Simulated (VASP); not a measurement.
# MnRh (Pm-3m) in VASP: a series of runs

The runs below take MnRh through single point, with PBE.

All numbers are computed with VASP 6.6.1; they aren't measurements. Logs are shortened: lines on timing, memory, paths and dates and some standing lists are left out, and cuts for length are marked.

## (1) The crystal as given

Symmetry: Pm-3m, No. 221, cubic system. The conventional cell has a = 3.044 Å, b = 3.044 Å, c = 3.044 Å, α = 90.00°, β = 90.00°, γ = 90.00°. Rh (site symmetry m-3m) is surrounded by 8 Mn at 2.64 Å. Around Mn (site symmetry m-3m) lie 8 Rh at 2.64 Å.

## (2) Single point, PBE, collinear spin, ferromagnetic start

The input, INCAR:

```
ADDGRID  = False        
ALGO     = Normal         # electronic algorithm
EDIFF    = 1E-6           # SCF threshold, eV
ENCUT    = 450            # plane-wave cutoff, eV
GGA      = PE             # functional
ISIF     = 2              # what is computed and relaxed
ISMEAR   = 0              # smearing method
ISPIN    = 2              # spin polarisation
LASPH    = True           # aspherical terms in the spheres
LCHARG   = False          # write CHGCAR
LMAXMIX  = 4              # l up to which the mixer works
LORBIT   = 11             # projections on sites
LREAL    = False          # projectors in reciprocal space
LWAVE    = False          # write WAVECAR
MAGMOM   = 0.6 4          # initial moments
NELM     = 100            # most SCF steps
PREC     = Accurate       # precision mode
SIGMA    = 0.05           # smearing width, eV
```

The input, KPOINTS:

```
k-points
0
Gamma
  11 11 11
```

The input, POSCAR:

```
MnRh
1.0
    3.0440000000      0.0000000000      0.0000000000
    0.0000000000      3.0440000000      0.0000000000
    0.0000000000      0.0000000000      3.0440000000
Rh Mn
1 1
Direct
    0.5066550000      0.5293760000      0.4957500000
    0.0262590000      0.0024920000      0.0073970000
```

Potentials or basis: VASP PAW PBE potentials, release 64 (Rh, Mn).

Run with:

```sh
cat potpaw_PBE.64/Rh/POTCAR potpaw_PBE.64/Mn/POTCAR > POTCAR
mpirun -np 1 vasp_std > vasp.out
```

OUTCAR:

```text
EDIFF = 1E-6
   ENCUT = 450
   GGA = PE
   ISIF = 2
   ISMEAR = 0
   ISPIN = 2
   LASPH = True
   LORBIT = 11
   LREAL = False
   NELM = 100
   PREC = Accurate

 Found    666 irreducible k-points:

 Following reciprocal coordinates:
            Coordinates               Weight
  0.000000  0.000000  0.000000      1.000000
  0.090909  0.000000  0.000000      2.000000
  0.000000  0.090909  0.000000      2.000000
  0.000000  0.000000  0.090909      2.000000
  0.181818  0.000000  0.000000      2.000000
  0.000000  0.181818  0.000000      2.000000
   k-points           NKPTS =    666   k-points in BZ     NKDIM =    666   number of bands    NBANDS=     14
   number of dos      NEDOS =    301   number of ions     NIONS =      2
   total plane-waves  NPLWV =  13824
   dimension x,y,z NGX =    24 NGY =   24 NGZ =   24
   dimension x,y,z NGXF=    48 NGYF=   48 NGZF=   48
   ions per type =               1   1
   NGX,Y,Z   is equivalent  to a cutoff of  13.11, 13.11, 13.11 a.u.
   NGXF,Y,Z  is equivalent  to a cutoff of  26.21, 26.21, 26.21 a.u.
 SYSTEM =  unknown system
   PREC   = accura    normal or accurate (medium, high low for compatibility)
   ISTART =      0    job   : 0-new  1-cont  2-samecut
   ICHARG =      2    charge: 1-file 2-atom 10-const
   ISPIN  =      2    spin polarized calculation?
   LNONCOLLINEAR =      F non collinear calculations
   LSORBIT =      F    spin-orbit coupling
   LASPH  =      T    aspherical Exc in radial PAW
   ENCUT  =  450.0 eV  33.07 Ry    5.75 a.u.   5.27  5.27  5.27*2*pi/ulx,y,z
   NELM   =    100;   NELMIN=  2; NELMDL= -5     # of ELM steps
   EDIFF  = 0.1E-05   stopping-criterion for ELM
   LREAL  =      F    real-space projection
   EDIFFG = 0.1E-04   stopping-criterion for IOM
   NSW    =      0    number of steps for IOM
   IBRION =     -1    ionic relax: 0-MD 1-quasi-New 2-CG
   NFREE  =      0    steps in history (QN), initial steepest desc. (CG)
   ISIF   =      2    stress and relaxation
   ISYM   =      2    0-nonsym 1-usesym 2-fastsym
   POTIM  = 0.5000    time-step for ionic-motion
   TEBEG  =    0.0;   TEEND  =   0.0 temperature during run
   PSTRESS=    0.0 pullay stress
   NELECT =      16.0000    total number of electrons
   NUPDOWN=      -1.0000    fix difference up-down
   EMIN   =  10.00;   EMAX   =-10.00  energy-range for DOS
   EFERMI =   0.00;   METHOD = LEGACY
   ISMEAR =     0;   SIGMA  =   0.05  broadening in eV -4-tet -1-fermi 0-gaus
   EFERMI_NEDOS =   21; number of points for ismear=-14 and -15
   IALGO  =     38    algorithm
   IMIX   =      4    mixing-type and parameters
     AMIX     =   0.40;   BMIX     =  1.00
     AMIX_MAG =   1.60;   BMIX_MAG =  1.00
  volume/ion in A,a.u.               =      14.10        95.17
  Fermi-wavevector in a.u.,A,eV,Ry     =   1.355200  2.560957 24.988025  1.836568
  Thomas-Fermi vector in A             =   2.482308
   LORBIT       =     11    0 simple, 1 ext, 2 COOP (PROOUT), +10 PAW based schemes
   GGA     = PE    functional components
   LHFCALC =     F    Hartree Fock is set to
   AEXX    =    0.0000 exact exchange contribution
   IVDW    =     0    specifies the selected vdW correction
   LEPSILON=     F    determine dielectric tensor
   LRPA    =     F    only Hartree local field effects (RPA)
 spin polarized calculation
 Gauss-broadening in eV      SIGMA  =   0.05
[... 27 lines left out ...]
  band No.  band energies     occupation
      1       0.3074      1.00000
      2       2.8517      1.00000
      3       2.8729      1.00000
      4       5.3965      1.00000
      5       5.4587      1.00000
      6       5.4629      1.00000
      7       6.9143      1.00000
      8       6.9444      1.00000
      9       8.2907      0.00000
     10       8.2932      0.00000
     11       8.3625      0.00000
     12      16.7128      0.00000
     13      16.7315      0.00000
     14      16.7569      0.00000
[... 71 lines left out ...]
      1       0.9273      1.00000
      2       3.1304      1.00000
      3       3.2219      1.00000
      4       5.4294      1.00000
      5       5.4689      1.00000
      6       5.6210      1.00000
      7       6.5731      1.00000
      8       7.0534      1.00000
      9       7.6795      1.00000
     10       7.6846      1.00000
     11       8.1075      0.13166
     12      14.1513      0.00000
     13      18.0471      0.00000
     14      18.0606      0.00000

 [... further k-points ...]

 spin component 2

 k-point     1 :       0.0000    0.0000    0.0000
  band No.  band energies     occupation
      1       0.7002      1.00000
      2       3.8922      1.00000
      3       3.9097      1.00000
      4       6.5931      1.00000
      5       6.6591      1.00000
      6       6.6607      1.00000
      7       9.6664      0.00000
      8       9.7041      0.00000
      9      10.5777      0.00000
     10      10.5824      0.00000
     11      10.6281      0.00000
     12      17.2061      0.00000
     13      17.2302      0.00000
     14      17.2642      0.00000
[... 71 lines left out ...]
      1       1.3212      1.00000
      2       4.1492      1.00000
      3       4.2596      1.00000
      4       6.4879      1.00000
      5       6.5156      1.00000
      6       6.7839      1.00000
      7       9.2841      0.00000
      8       9.7854      0.00000
      9       9.9741      0.00000
     10      10.0025      0.00000
     11      10.3951      0.00000
     12      14.9181      0.00000
     13      18.6666      0.00000
     14      18.6807      0.00000

 [... further k-points ...]
[... 5 lines left out ...]
  --------------------------------------------------------------------------------------
  -------------------------------------------------------------------------------------
  Total       -0.3626085     -0.3947704     -0.3383176     -0.0748539     -0.0449648      0.0333720
  in kB      -20.5975038    -22.4244197    -19.2176902     -4.2519775     -2.5541699      1.8956510
  external PRESSURE =     -20.7465379 kB  Pullay stress =       0.0000000 kB

 VOLUME and BASIS-vectors are now :
 -----------------------------------------------------------------------------
  energy-cutoff  :      450.00
  volume of cell :       28.21
      direct lattice vectors                 reciprocal lattice vectors
     3.044000000  0.000000000  0.000000000     0.328515112  0.000000000  0.000000000
     0.000000000  3.044000000  0.000000000     0.000000000  0.328515112  0.000000000
     0.000000000  0.000000000  3.044000000     0.000000000  0.000000000  0.328515112

 POSITION                                       TOTAL-FORCE (eV/Angst)
 -----------------------------------------------------------------------------------
      1.54226      1.61142      1.50906         0.349015     -0.474847      0.208670
      0.07993      0.00759      0.02252        -0.349015      0.474847     -0.208670
 -----------------------------------------------------------------------------------
    total drift:                                0.000361     -0.000662      0.000206

  FREE ENERGIE OF THE ION-ELECTRON SYSTEM (eV)
  ---------------------------------------------------
  free  energy   TOTEN  =       -16.5425255296 eV

  energy  without entropy=      -16.5404137719  energy(sigma->0) =      -16.54146965

 total charge

# of ion       s       p       d       tot
------------------------------------------
    1        0.479   0.503   7.440   8.422
    2        0.352   0.336   4.919   5.608
--------------------------------------------------
tot          0.830   0.840  12.359  14.030

 magnetization (x)

# of ion       s       p       d       tot
------------------------------------------
    1       -0.024  -0.027   0.520   0.470
    2        0.022   0.008   3.432   3.463
--------------------------------------------------
tot         -0.001  -0.018   3.953   3.933
```

OSZICAR:

```text
N       E                     dE             d eps       ncg     rms          rms(c)
DAV:   1     0.765549989102E+02    0.76555E+02   -0.67580E+03 37760   0.111E+03
DAV:   2    -0.152977371062E+02   -0.91853E+02   -0.81125E+02 37636   0.235E+02
DAV:   3    -0.182044855572E+02   -0.29067E+01   -0.28071E+01 46762   0.531E+01
DAV:   4    -0.182482907184E+02   -0.43805E-01   -0.43731E-01 41830   0.525E+00
DAV:   5    -0.182501672595E+02   -0.18765E-02   -0.18765E-02 56238   0.124E+00    0.150E+01
DAV:   6    -0.243592396098E+02   -0.61091E+01   -0.42463E+01 44082   0.120E+02    0.397E+01
DAV:   7    -0.163922999821E+02    0.79669E+01   -0.19892E+01 53270   0.105E+02    0.760E+00
DAV:   8    -0.165441410975E+02   -0.15184E+00   -0.77891E-01 46700   0.150E+01    0.335E+00
DAV:   9    -0.165545723727E+02   -0.10431E-01   -0.53013E-02 53034   0.364E+00    0.191E+00
DAV:  10    -0.165438554996E+02    0.10717E-01   -0.16057E-02 56390   0.243E+00    0.835E-01
DAV:  11    -0.165424048242E+02    0.14507E-02   -0.31198E-03 54656   0.999E-01    0.233E-01
DAV:  12    -0.165425160748E+02   -0.11125E-03   -0.48118E-04 51082   0.539E-01    0.531E-02
DAV:  13    -0.165425281280E+02   -0.12053E-04   -0.57818E-05 50726   0.142E-01    0.335E-02
DAV:  14    -0.165425259933E+02    0.21347E-05   -0.18994E-06 31680   0.245E-02    0.197E-02
DAV:  15    -0.165425255296E+02    0.46370E-06   -0.20077E-06 21752   0.370E-02
   1 F= -.16542526E+02 E0= -.16541470E+02  d E =-.211176E-02  mag=     4.0540
```

stdout:

```text
POSCAR found type information on POSCAR RhMn
 POSCAR found :  2 types and       2 ions
 scaLAPACK will be used
 LDA part: xc-table for (Slater+PW92), standard interpolation
 POSCAR, INCAR and KPOINTS ok, starting setup
 FFT: planning ... GRIDC
 FFT: planning ... GRID_SOFT
 FFT: planning ... GRID
 WAVECAR not read
 entering main loop
```

It took 2.8 min on 1 thread of Intel Xeon Platinum 8488C (Sapphire Rapids), shared host; peak memory 0.46 GiB.

These settings aren't checked as converged: the numbers below hold their error.

Results:

```
Free energy                                           : -16.5425 eV
Pressure                                              : -2.1 GPa
Largest force                                         : 0.625 eV/Å
Band gap on the k mesh                                : none (metal or under the smearing width)
Net moment                                            : 4.05 μB per cell
Site moments                                          : Rh +0.47; Mn +3.46 μB
Valence electrons inside the program's atomic spheres : Rh 8.42; Mn 5.61
```

## (3) Single point, PBE, collinear spin, ferromagnetic start

Edit INCAR of step 2 so:

```diff
@@ -17,2 +17,2 @@
 PREC     = Accurate       # precision mode
-SIGMA    = 0.05           # smearing width, eV
+SIGMA    = 0.02           # smearing width, eV
```

KPOINTS is that of step 2.

The input, POSCAR:

```
MnRh
1.0
    3.0440000000      0.0000000000      0.0000000000
    0.0000000000      3.0440000000      0.0000000000
    0.0000000000      0.0000000000      3.0440000000
Rh Mn
1 1
Direct
    0.5000000000      0.5000000000      0.5000000000
    0.0000000000      0.0000000000      0.0000000000
```

Potentials or basis: VASP PAW PBE potentials, release 64 (Rh, Mn).

Run with:

```sh
cat potpaw_PBE.64/Rh/POTCAR potpaw_PBE.64/Mn/POTCAR > POTCAR
mpirun -np 1 vasp_std > vasp.out
```

Run time: 19 s. Hardware: 1 thread of Intel Xeon Platinum 8488C (Sapphire Rapids), shared host; peak memory 0.16 GiB.

The run converged, but some of its settings lie outside the range that counts as converged, so its numbers aren't taken as properties of the crystal.

What came out:

```
Free energy                                           : -16.5748 eV
Pressure                                              : -2.8 GPa
Band gap on the k mesh                                : none (metal or under the smearing width)
Net moment                                            : 4.05 μB per cell
Site moments                                          : Rh +0.46; Mn +3.47 μB
Valence electrons inside the program's atomic spheres : Rh 8.41; Mn 5.60
```

## (4) Single point, PBE, collinear spin, ferromagnetic start

INCAR is that of step 3.

KPOINTS is that of step 3.

The input, POSCAR:

```
MnRh
1.0
    3.0440000000      0.0000000000      0.0000000000
    0.0000000000      3.0440000000      0.0000000000
    0.0000000000      0.0000000000      3.0440000000
Rh Mn
1 1
Direct
    0.5066550000      0.5293760000      0.4957500000
    0.0262590000      0.0024920000      0.0073970000
```

Run with:

```sh
cat potpaw_PBE.64/Rh/POTCAR potpaw_PBE.64/Mn/POTCAR > POTCAR
mpirun -np 1 vasp_std > vasp.out
```

It took 2.8 min on 1 thread of Intel Xeon Platinum 8488C (Sapphire Rapids), shared host; peak memory 0.46 GiB.

The run converged, but some of its settings lie outside the range that counts as converged, so its numbers aren't taken as properties of the crystal.

What came out:

```
Free energy                                           : -16.5416 eV
Pressure                                              : -2.1 GPa
Largest force                                         : 0.621 eV/Å
Band gap on the k mesh                                : none (metal or under the smearing width)
Net moment                                            : 4.05 μB per cell
Site moments                                          : Rh +0.47; Mn +3.46 μB
Valence electrons inside the program's atomic spheres : Rh 8.42; Mn 5.61
```

## (5) The reference run

An earlier run on the cell as given: functional PBE; potentials or basis VASP PAW PBE potentials, release 64 (Rh_pv, Mn_pv); cutoff 520 eV; k mesh 9 × 9 × 9; occupations fermi-dirac, width 0.05 eV; collinear spin, ferromagnetic start; starting moments [0.6, 4.0] μB.

- Pressure: -1.9 GPa
- Band gap on the k mesh: none (metal or under the smearing width)
- Net moment: 4.09 μB per cell
- Site moments: Rh +0.50; Mn +3.50 μB
- Valence electrons inside the program's atomic spheres: Rh 13.80; Mn 11.55
